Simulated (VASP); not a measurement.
# La2Al3Ge (P-6m2) in VASP: further runs

La2Al3Ge is run at these levels: PBEsol; tasks: single point.

Program: VASP 6.6.1. These are calculated values, not measurements. Logs are shortened: lines on timing, memory, paths and dates and some standing lists are left out, and cuts for length are marked.

**1. The cell of the first run**

It takes space group P-6m2 (No. 187, hexagonal). Conventional cell: a = 4.398 Å, b = 4.398 Å, c = 8.876 Å, α = 90.00°, β = 90.00°, γ = 120.00°. Within 4.5 Å of La (site symmetry 3m) lie 3 Ge at 3.37 Å and 9 Al at 3.37 to 3.38 Å and 8 La at 4.40 to 4.45 Å. Al (site symmetry -6m2) has 3 Al at 2.54 Å and 6 La at 3.38 Å within 3.4 Å. Within 3.4 Å of Al (site symmetry -6m2) lie 3 Ge at 2.54 Å and 6 La at 3.37 Å. Al (site symmetry -6m2) has 3 Al at 2.54 Å and 6 La at 3.38 Å within 3.4 Å. Within 3.4 Å of Ge (site symmetry -6m2) lie 3 Al at 2.54 Å and 6 La at 3.37 Å.

**2. Single point, PBEsol**

Contents of INCAR:

```
PREC     = Accurate       # precision mode
ENCUT    = 520            # plane-wave cutoff, eV
EDIFF    = 1E-6           # SCF threshold, eV
ISMEAR   = 1              # smearing method
SIGMA    = 0.05           # smearing width, eV
LREAL    = F              # projectors in reciprocal space
LASPH    = T              # aspherical terms in the spheres
NELM     = 80             # most SCF steps
ALGO     = Normal         # electronic algorithm
ISIF     = 2              # what is computed and relaxed
LWAVE    = F              # write WAVECAR
LCHARG   = T              # write CHGCAR
GGA      = PS             # functional
LELF     = T              # ELF
LVHAR    = T            
NBANDS   = 32             # bands
```

Contents of KPOINTS:

```
Automatic mesh
0
Gamma
  6 6 3
```

Contents of POSCAR:

```
La2Al3Ge
1.0
    4.3975790000      0.0000000000      0.0000000000
   -2.1987890000      3.8084150000      0.0000000000
    0.0000000000      0.0000000000      8.8761000000
La Al Ge
2 3 1
Direct
    0.6666666667      0.3333333333      0.2494100000
    0.6666666667      0.3333333333      0.7505900000
    0.0000000000      0.0000000000      0.5000000000
    0.3333333333      0.6666666667      0.0000000000
    0.3333333333      0.6666666667      0.5000000000
    0.0000000000      0.0000000000      0.0000000000
```

Potentials or basis: VASP PAW PBE potentials, release 64 (La, Al, Ge_d).

Command:

```console
cat potpaw_PBE.64/La/POTCAR potpaw_PBE.64/Al/POTCAR potpaw_PBE.64/Ge_d/POTCAR > POTCAR
mpirun -np 1 vasp_std > vasp.out
```

OUTCAR:

```text
PREC = Accurate
   ENCUT = 520
   EDIFF = 1E-6
   ISMEAR = 1
   LREAL = F
   LASPH = T
   NELM = 80
   ISIF = 2
   GGA = PS

 ion  position               nearest neighbor table
   1  0.667  0.333  0.249-   4 3.37   4 3.37   4 3.37   3 3.38   5 3.38   5 3.38   3 3.38   5 3.38
                             3 3.38
   2  0.667  0.333  0.751-   4 3.37   4 3.37   4 3.37   3 3.38   5 3.38   5 3.38   3 3.38   5 3.38
                             3 3.38
   3  0.000  0.000  0.500-   5 2.54   5 2.54   5 2.54   1 3.38   2 3.38   2 3.38   1 3.38   2 3.38
                             1 3.38
   4  0.333  0.667  0.000-   6 2.54   6 2.54   6 2.54   1 3.37   2 3.37   1 3.37   2 3.37   1 3.37
                             2 3.37
   5  0.333  0.667  0.500-   3 2.54   3 2.54   3 2.54   1 3.38   2 3.38   1 3.38   2 3.38   1 3.38
                             2 3.38
   6  0.000  0.000  0.000-   4 2.54   4 2.54   4 2.54

  LATTYP: Found a hexagonal cell.
 ALAT       =     4.3975790000
 C/A-ratio  =     2.0184060366

  Lattice vectors:

 A1 = (   4.3975790000,   0.0000000000,   0.0000000000)
 A2 = (  -2.1987890000,   3.8084150000,   0.0000000000)
 A3 = (   0.0000000000,   0.0000000000,   8.8761000000)

Analysis of symmetry for initial positions (statically):
=====================================================================
 Subroutine PRICEL returns:
 Original cell was already a primitive cell.

 Routine SETGRP: Setting up the symmetry group for a
 hexagonal supercell.

 Subroutine GETGRP returns: Found 12 space group operations
 (whereof 12 operations were pure point group operations)
 out of a pool of 24 trial point group operations.

The static configuration has the point symmetry D_3h.

Analysis of symmetry for dynamics (positions and initial velocities):
=====================================================================
 Subroutine PRICEL returns:
 Original cell was already a primitive cell.

 Routine SETGRP: Setting up the symmetry group for a
 hexagonal supercell.

 Subroutine GETGRP returns: Found 12 space group operations
 (whereof 12 operations were pure point group operations)
 out of a pool of 24 trial point group operations.

The dynamic configuration has the point symmetry D_3h.

 Subroutine INISYM returns: Found 12 space group operations
 (whereof 12 operations are pure point group operations),
 and found     1 'primitive' translations

----------------------------------------------------------------------------------------

                                     Primitive cell

  volume of cell :     148.6552

  direct lattice vectors                    reciprocal lattice vectors
     4.397579000  0.000000000  0.000000000     0.227397848  0.131288183  0.000000000
    -2.198789000  3.808415000  0.000000000     0.000000000  0.262576426  0.000000000
     0.000000000  0.000000000  8.876100000     0.000000000  0.000000000  0.112662093

  length of vectors
     4.397579000  4.397578638  8.876100000     0.262576405  0.262576426  0.112662093

  position of ions in fractional coordinates (direct lattice)
     0.666666667  0.333333333  0.249410000
     0.666666667  0.333333333  0.750590000
     0.000000000  0.000000000  0.500000000
     0.333333333  0.666666667  0.000000000
     0.333333333  0.666666667  0.500000000
     0.000000000  0.000000000  0.000000000

  ion indices of the primitive-cell ions
   primitive index   ion index
                 1           1
                 2           2
                 3           3
                 4           4
                 5           5
                 6           6

----------------------------------------------------------------------------------------

 KPOINTS: Automatic mesh

Automatic generation of k-mesh.
 Grid dimensions read from file:
 generate k-points for:    6    6    3

 Generating k-lattice:

  Cartesian coordinates                     Fractional coordinates (reciprocal lattice)
     0.037899641  0.021881364  0.000000000     0.166666667  0.000000000  0.000000000
     0.000000000  0.043762738  0.000000000     0.000000000  0.166666667  0.000000000
     0.000000000  0.000000000  0.037554031     0.000000000  0.000000000  0.333333333

  Length of vectors
     0.043762734  0.043762738  0.037554031

  Shift w.r.t. Gamma in fractional coordinates (k-lattice)
     0.000000000  0.000000000  0.000000000

 Subroutine IBZKPT returns following result:
 ===========================================

 Found     14 irreducible k-points:

 Following reciprocal coordinates:
            Coordinates               Weight
  0.000000  0.000000  0.000000      1.000000
  0.166667  0.000000  0.000000      6.000000
  0.333333 -0.000000  0.000000      6.000000
  0.500000  0.000000  0.000000      3.000000
  0.166667  0.166667  0.000000      6.000000
  0.333333  0.166667  0.000000     12.000000
  0.333333  0.333333  0.000000      2.000000
  0.000000  0.000000  0.333333      2.000000
  0.166667  0.000000  0.333333     12.000000
  0.333333 -0.000000  0.333333     12.000000
  0.500000  0.000000  0.333333      6.000000
  0.166667  0.166667  0.333333     12.000000
  0.333333  0.166667  0.333333     24.000000
  0.333333  0.333333  0.333333      4.000000
   k-points           NKPTS =     14   k-points in BZ     NKDIM =     14   number of bands    NBANDS=     32
   number of dos      NEDOS =    301   number of ions     NIONS =      6
   total plane-waves  NPLWV =  90720
   dimension x,y,z NGX =    36 NGY =   36 NGZ =   70
   dimension x,y,z NGXF=    72 NGYF=   72 NGZF=  140
   ions per type =               2   3   1
   NGX,Y,Z   is equivalent  to a cutoff of  13.61, 13.61, 13.11 a.u.
   NGXF,Y,Z  is equivalent  to a cutoff of  27.22, 27.22, 26.22 a.u.
 SYSTEM =  unknown system
   PREC   = accura    normal or accurate (medium, high low for compatibility)
   ISTART =      0    job   : 0-new  1-cont  2-samecut
   ICHARG =      2    charge: 1-file 2-atom 10-const
   ISPIN  =      1    spin polarized calculation?
   LNONCOLLINEAR =      F non collinear calculations
   LSORBIT =      F    spin-orbit coupling
   LASPH  =      T    aspherical Exc in radial PAW
   ENCUT  =  520.0 eV  38.22 Ry    6.18 a.u.   8.18  8.18 16.50*2*pi/ulx,y,z
   NELM   =     80;   NELMIN=  2; NELMDL= -5     # of ELM steps
   EDIFF  = 0.1E-05   stopping-criterion for ELM
   LREAL  =      F    real-space projection
   EDIFFG = 0.1E-04   stopping-criterion for IOM
   NSW    =      0    number of steps for IOM
   IBRION =     -1    ionic relax: 0-MD 1-quasi-New 2-CG
   NFREE  =      0    steps in history (QN), initial steepest desc. (CG)
   ISIF   =      2    stress and relaxation
   ISYM   =      2    0-nonsym 1-usesym 2-fastsym
   POTIM  = 0.5000    time-step for ionic-motion
   TEBEG  =    0.0;   TEEND  =   0.0 temperature during run
   PSTRESS=    0.0 pullay stress
   NELECT =      45.0000    total number of electrons
   NUPDOWN=      -1.0000    fix difference up-down
   EMIN   =  10.00;   EMAX   =-10.00  energy-range for DOS
   EFERMI =   0.00;   METHOD = LEGACY
   ISMEAR =     1;   SIGMA  =   0.05  broadening in eV -4-tet -1-fermi 0-gaus
   EFERMI_NEDOS =   21; number of points for ismear=-14 and -15
   IALGO  =     38    algorithm
   IMIX   =      4    mixing-type and parameters
     AMIX     =   0.40;   BMIX     =  1.00
     AMIX_MAG =   1.60;   BMIX_MAG =  1.00
  volume/ion in A,a.u.               =      24.78       167.20
  Fermi-wavevector in a.u.,A,eV,Ry     =   1.099223  2.077229 16.439787  1.208290
  Thomas-Fermi vector in A             =   2.235613
   LORBIT       =      0    0 simple, 1 ext, 2 COOP (PROOUT), +10 PAW based schemes
   GGA     = PS    functional components
   LHFCALC =     F    Hartree Fock is set to
   AEXX    =    0.0000 exact exchange contribution
   IVDW    =     0    specifies the selected vdW correction
   LEPSILON=     F    determine dielectric tensor
   LRPA    =     F    only Hartree local field effects (RPA)
 non-spin polarized calculation
 Methfessel and Paxton  Order N= 1 SIGMA  =   0.05
  energy-cutoff  :      520.00
  volume of cell :      148.66
 maximum number of plane-waves:      4023
 NGX is ok and might be reduce to    36
   NGX = 17   NGY = 17   NGZ = 33

 number of electron      44.9999990 magnetization

 Free energy of the ion-electron system (eV)
  ---------------------------------------------------
  ext. energy  EPLUGINS =         0.00000000
  ---------------------------------------------------
  free energy    TOTEN  =       -31.30819456 eV

  energy without entropy =      -31.30720501  energy(sigma->0) =      -31.30786471

 E-fermi :   6.6727     XC(G=0):  -9.9172

 val. band max:        6.6582566071   @ k =   0.0000   0.0000   0.3333
 cond. band min:       6.7250547400   @ k =   0.1667   0.1667   0.0000
 fundamental gap:      0.0667981329
 Fermi energy:         6.6727318852

 k-point     1 :       0.0000    0.0000    0.0000
  band No.  band energies     occupation
      1     -25.7315      2.00000
      2     -25.7212      2.00000
      3     -17.4047      2.00000
      4     -17.4047      2.00000
      5     -17.3529      2.00000
      6     -17.3529      2.00000
[... 24 lines left out ...]
     31       8.6878      0.00000
     32       8.7254      0.00000

 k-point     2 :       0.1667    0.0000    0.0000
  band No.  band energies     occupation
      1     -25.7266      2.00000
      2     -25.7166      2.00000
      3     -17.4048      2.00000
      4     -17.4040      2.00000
      5     -17.3531      2.00000
      6     -17.3530      2.00000
[... 24 lines left out ...]
     31       8.7989      0.00000
     32       8.8620      0.00000
[... 383 lines left out ...]
     31       8.9511      0.00000
     32       9.0002      0.00000

 k-point    14 :       0.3333    0.3333    0.3333
  band No.  band energies     occupation
      1     -25.7070      2.00000
      2     -25.7024      2.00000
      3     -17.4035      2.00000
      4     -17.4029      2.00000
      5     -17.3540      2.00000
      6     -17.3532      2.00000
[... 24 lines left out ...]
     31       8.9897      0.00000
     32       9.0171      0.00000

------------------------ aborting loop because EDIFF is reached ----------------------------------------

  FORCE on cell =-STRESS in cart. coord.  units (eV):
  Direction    XX          YY          ZZ          XY          YZ          ZX
  --------------------------------------------------------------------------------------
  -------------------------------------------------------------------------------------
  Total       -2.1778982     -2.1778981     -2.2675309     -0.0000003     -0.0000000     -0.0000000
  in kB      -23.4729707    -23.4729691    -24.4390145     -0.0000031     -0.0000000     -0.0000000
  external PRESSURE =     -23.7949848 kB  Pullay stress =       0.0000000 kB

 VOLUME and BASIS-vectors are now :
 -----------------------------------------------------------------------------
  energy-cutoff  :      520.00
  volume of cell :      148.66
      direct lattice vectors                 reciprocal lattice vectors
     4.397579000  0.000000000  0.000000000     0.227397848  0.131288183  0.000000000
    -2.198789000  3.808415000  0.000000000     0.000000000  0.262576426  0.000000000
     0.000000000  0.000000000  8.876100000     0.000000000  0.000000000  0.112662093

 POSITION                                       TOTAL-FORCE (eV/Angst)
 -----------------------------------------------------------------------------------
      2.19879      1.26947      2.21379        -0.000000      0.000000     -0.072766
      2.19879      1.26947      6.66231         0.000000      0.000000      0.072766
      0.00000      0.00000      4.43805         0.000000      0.000000      0.000000
      0.00000      2.53894      0.00000         0.000000     -0.000000      0.000000
      0.00000      2.53894      4.43805        -0.000000      0.000000      0.000000
      0.00000      0.00000      0.00000        -0.000000      0.000000      0.000000
 -----------------------------------------------------------------------------------
    total drift:                               -0.000003     -0.000000      0.000000

  FREE ENERGIE OF THE ION-ELECTRON SYSTEM (eV)
  ---------------------------------------------------
  free  energy   TOTEN  =       -31.3081945555 eV

  energy  without entropy=      -31.3072050145  energy(sigma->0) =      -31.30786471
```

Wall time 49 s (1 thread of Intel Xeon 6975P-C (Granite Rapids), shared host); peak memory 0.32 GiB.

Results:

- Free energy: -31.3082 eV
- Pressure: -2.4 GPa
- Largest force: 0.073 eV/Å
- Band gap on the k mesh: zero (an odd number of electrons rules out a gap without spin polarisation)

Forces on the atoms (eV/Å):
```
La   0.000  0.000 -0.073
La   0.000  0.000  0.073
Al   0.000  0.000  0.000
Al   0.000  0.000  0.000
Al   0.000  0.000  0.000
Ge   0.000  0.000  0.000
```

Stress tensor (GPa, compression positive):
```
-2.35  0.00  0.00
 0.00 -2.35  0.00
 0.00  0.00 -2.44
```

Levels at points of the mesh, in eV from the Fermi level:
| k point | band 19 | band 20 | band 21 | band 22 | band 23 | band 24 | band 25 | band 26 | band 27 | band 28 |
| --- | --- | --- | --- | --- | --- | --- | --- | --- | --- | --- |
| (0.00, 0.00, 0.00) | -0.54 | -0.20 | -0.06 | -0.05 | -0.05 | 0.43 | 0.43 | 1.38 | 1.38 | 1.72 |
| (0.50, 0.00, 0.00) | -1.73 | -1.07 | -1.06 | -0.97 | -0.35 | 1.22 | 1.49 | 1.99 | 2.19 | 2.20 |

Caveat: the PAW data sets were made with another functional, which shifts forces and pressure a little; spin-orbit coupling is left out, which moves the levels of the heavy elements.

**3. Single point, PBEsol**

This run uses another cell than the first one, of 25.27 Å³/atom.

Contents of INCAR:

```
SYSTEM = La2Al3Ge
ALGO     = Normal         ! electronic algorithm
EDIFF    = 1E-7           ! SCF threshold, eV
ENCUT    = 520            ! plane-wave cutoff, eV
GGA      = PS             ! functional
ISIF     = 2              ! what is computed and relaxed
ISMEAR   = 1              ! smearing method
LASPH    = .TRUE.         ! aspherical terms in the spheres
LCHARG   = .FALSE.        ! write CHGCAR
LREAL    = .FALSE.        ! projectors in reciprocal space
LWAVE    = .FALSE.        ! write WAVECAR
NBANDS   = 32             ! bands
NELM     = 100            ! most SCF steps
PREC     = Accurate       ! precision mode
SIGMA    = 0.05           ! smearing width, eV
```

Contents of KPOINTS:

```
k-points
0
G
  6 6 3
  0 0 0
```

Edit POSCAR of step 2 so:

```diff
@@ -2,5 +2,5 @@
 1.0
-    4.3975790000      0.0000000000      0.0000000000
-   -2.1987890000      3.8084150000      0.0000000000
-    0.0000000000      0.0000000000      8.8761000000
+    4.4267028885      0.0000000000      0.0000000000
+   -2.2133509409      3.8336370264      0.0000000000
+    0.0000000000      0.0000000000      8.9348838323
 La Al Ge
```

Potentials or basis: VASP PAW PBE potentials, release 64 (La, Al, Ge_d).

Command:

```console
cat potpaw_PBE.64/La/POTCAR potpaw_PBE.64/Al/POTCAR potpaw_PBE.64/Ge_d/POTCAR > POTCAR
mpirun -np 1 vasp_std > vasp.out
```

Wall time 49 s (1 thread of Intel Xeon 6975P-C (Granite Rapids), shared host); peak memory 0.34 GiB.

The run converged. Its results:

| Property | Result |
| --- | --- |
| Free energy | -31.2539 eV |
| Pressure | -3.5 GPa |
| Largest force | 0.069 eV/Å |
| Band gap on the k mesh | zero (an odd number of electrons rules out a gap without spin polarisation) |

Forces in eV/Å, atoms in the order of the input:
```
La   0.000  0.000 -0.069
La   0.000  0.000  0.069
Al   0.000  0.000  0.000
Al   0.000  0.000  0.000
Al   0.000  0.000  0.000
Ge   0.000  0.000  0.000
```

Stress tensor (GPa, compression positive):
```
-3.59  0.00  0.00
 0.00 -3.59  0.00
 0.00  0.00 -3.39
```

Levels at points of the mesh, in eV from the Fermi level:
```csv
k point,band 20,band 21,band 22,band 23,band 24,band 25,band 26,band 27
"(0.00, 0.00, 0.00)",-0.22,-0.13,-0.05,-0.05,0.43,0.43,1.37,1.37
"(0.50, 0.00, 0.00)",-1.05,-1.04,-0.98,-0.38,1.18,1.46,1.93,2.11
```

Caveat: the cell stands under tension; the PAW data sets were made with another functional, which shifts forces and pressure a little; spin-orbit coupling is left out, which moves the levels of the heavy elements.

The gap in the log of VASP goes by the Fermi energy; the results here count the filled bands.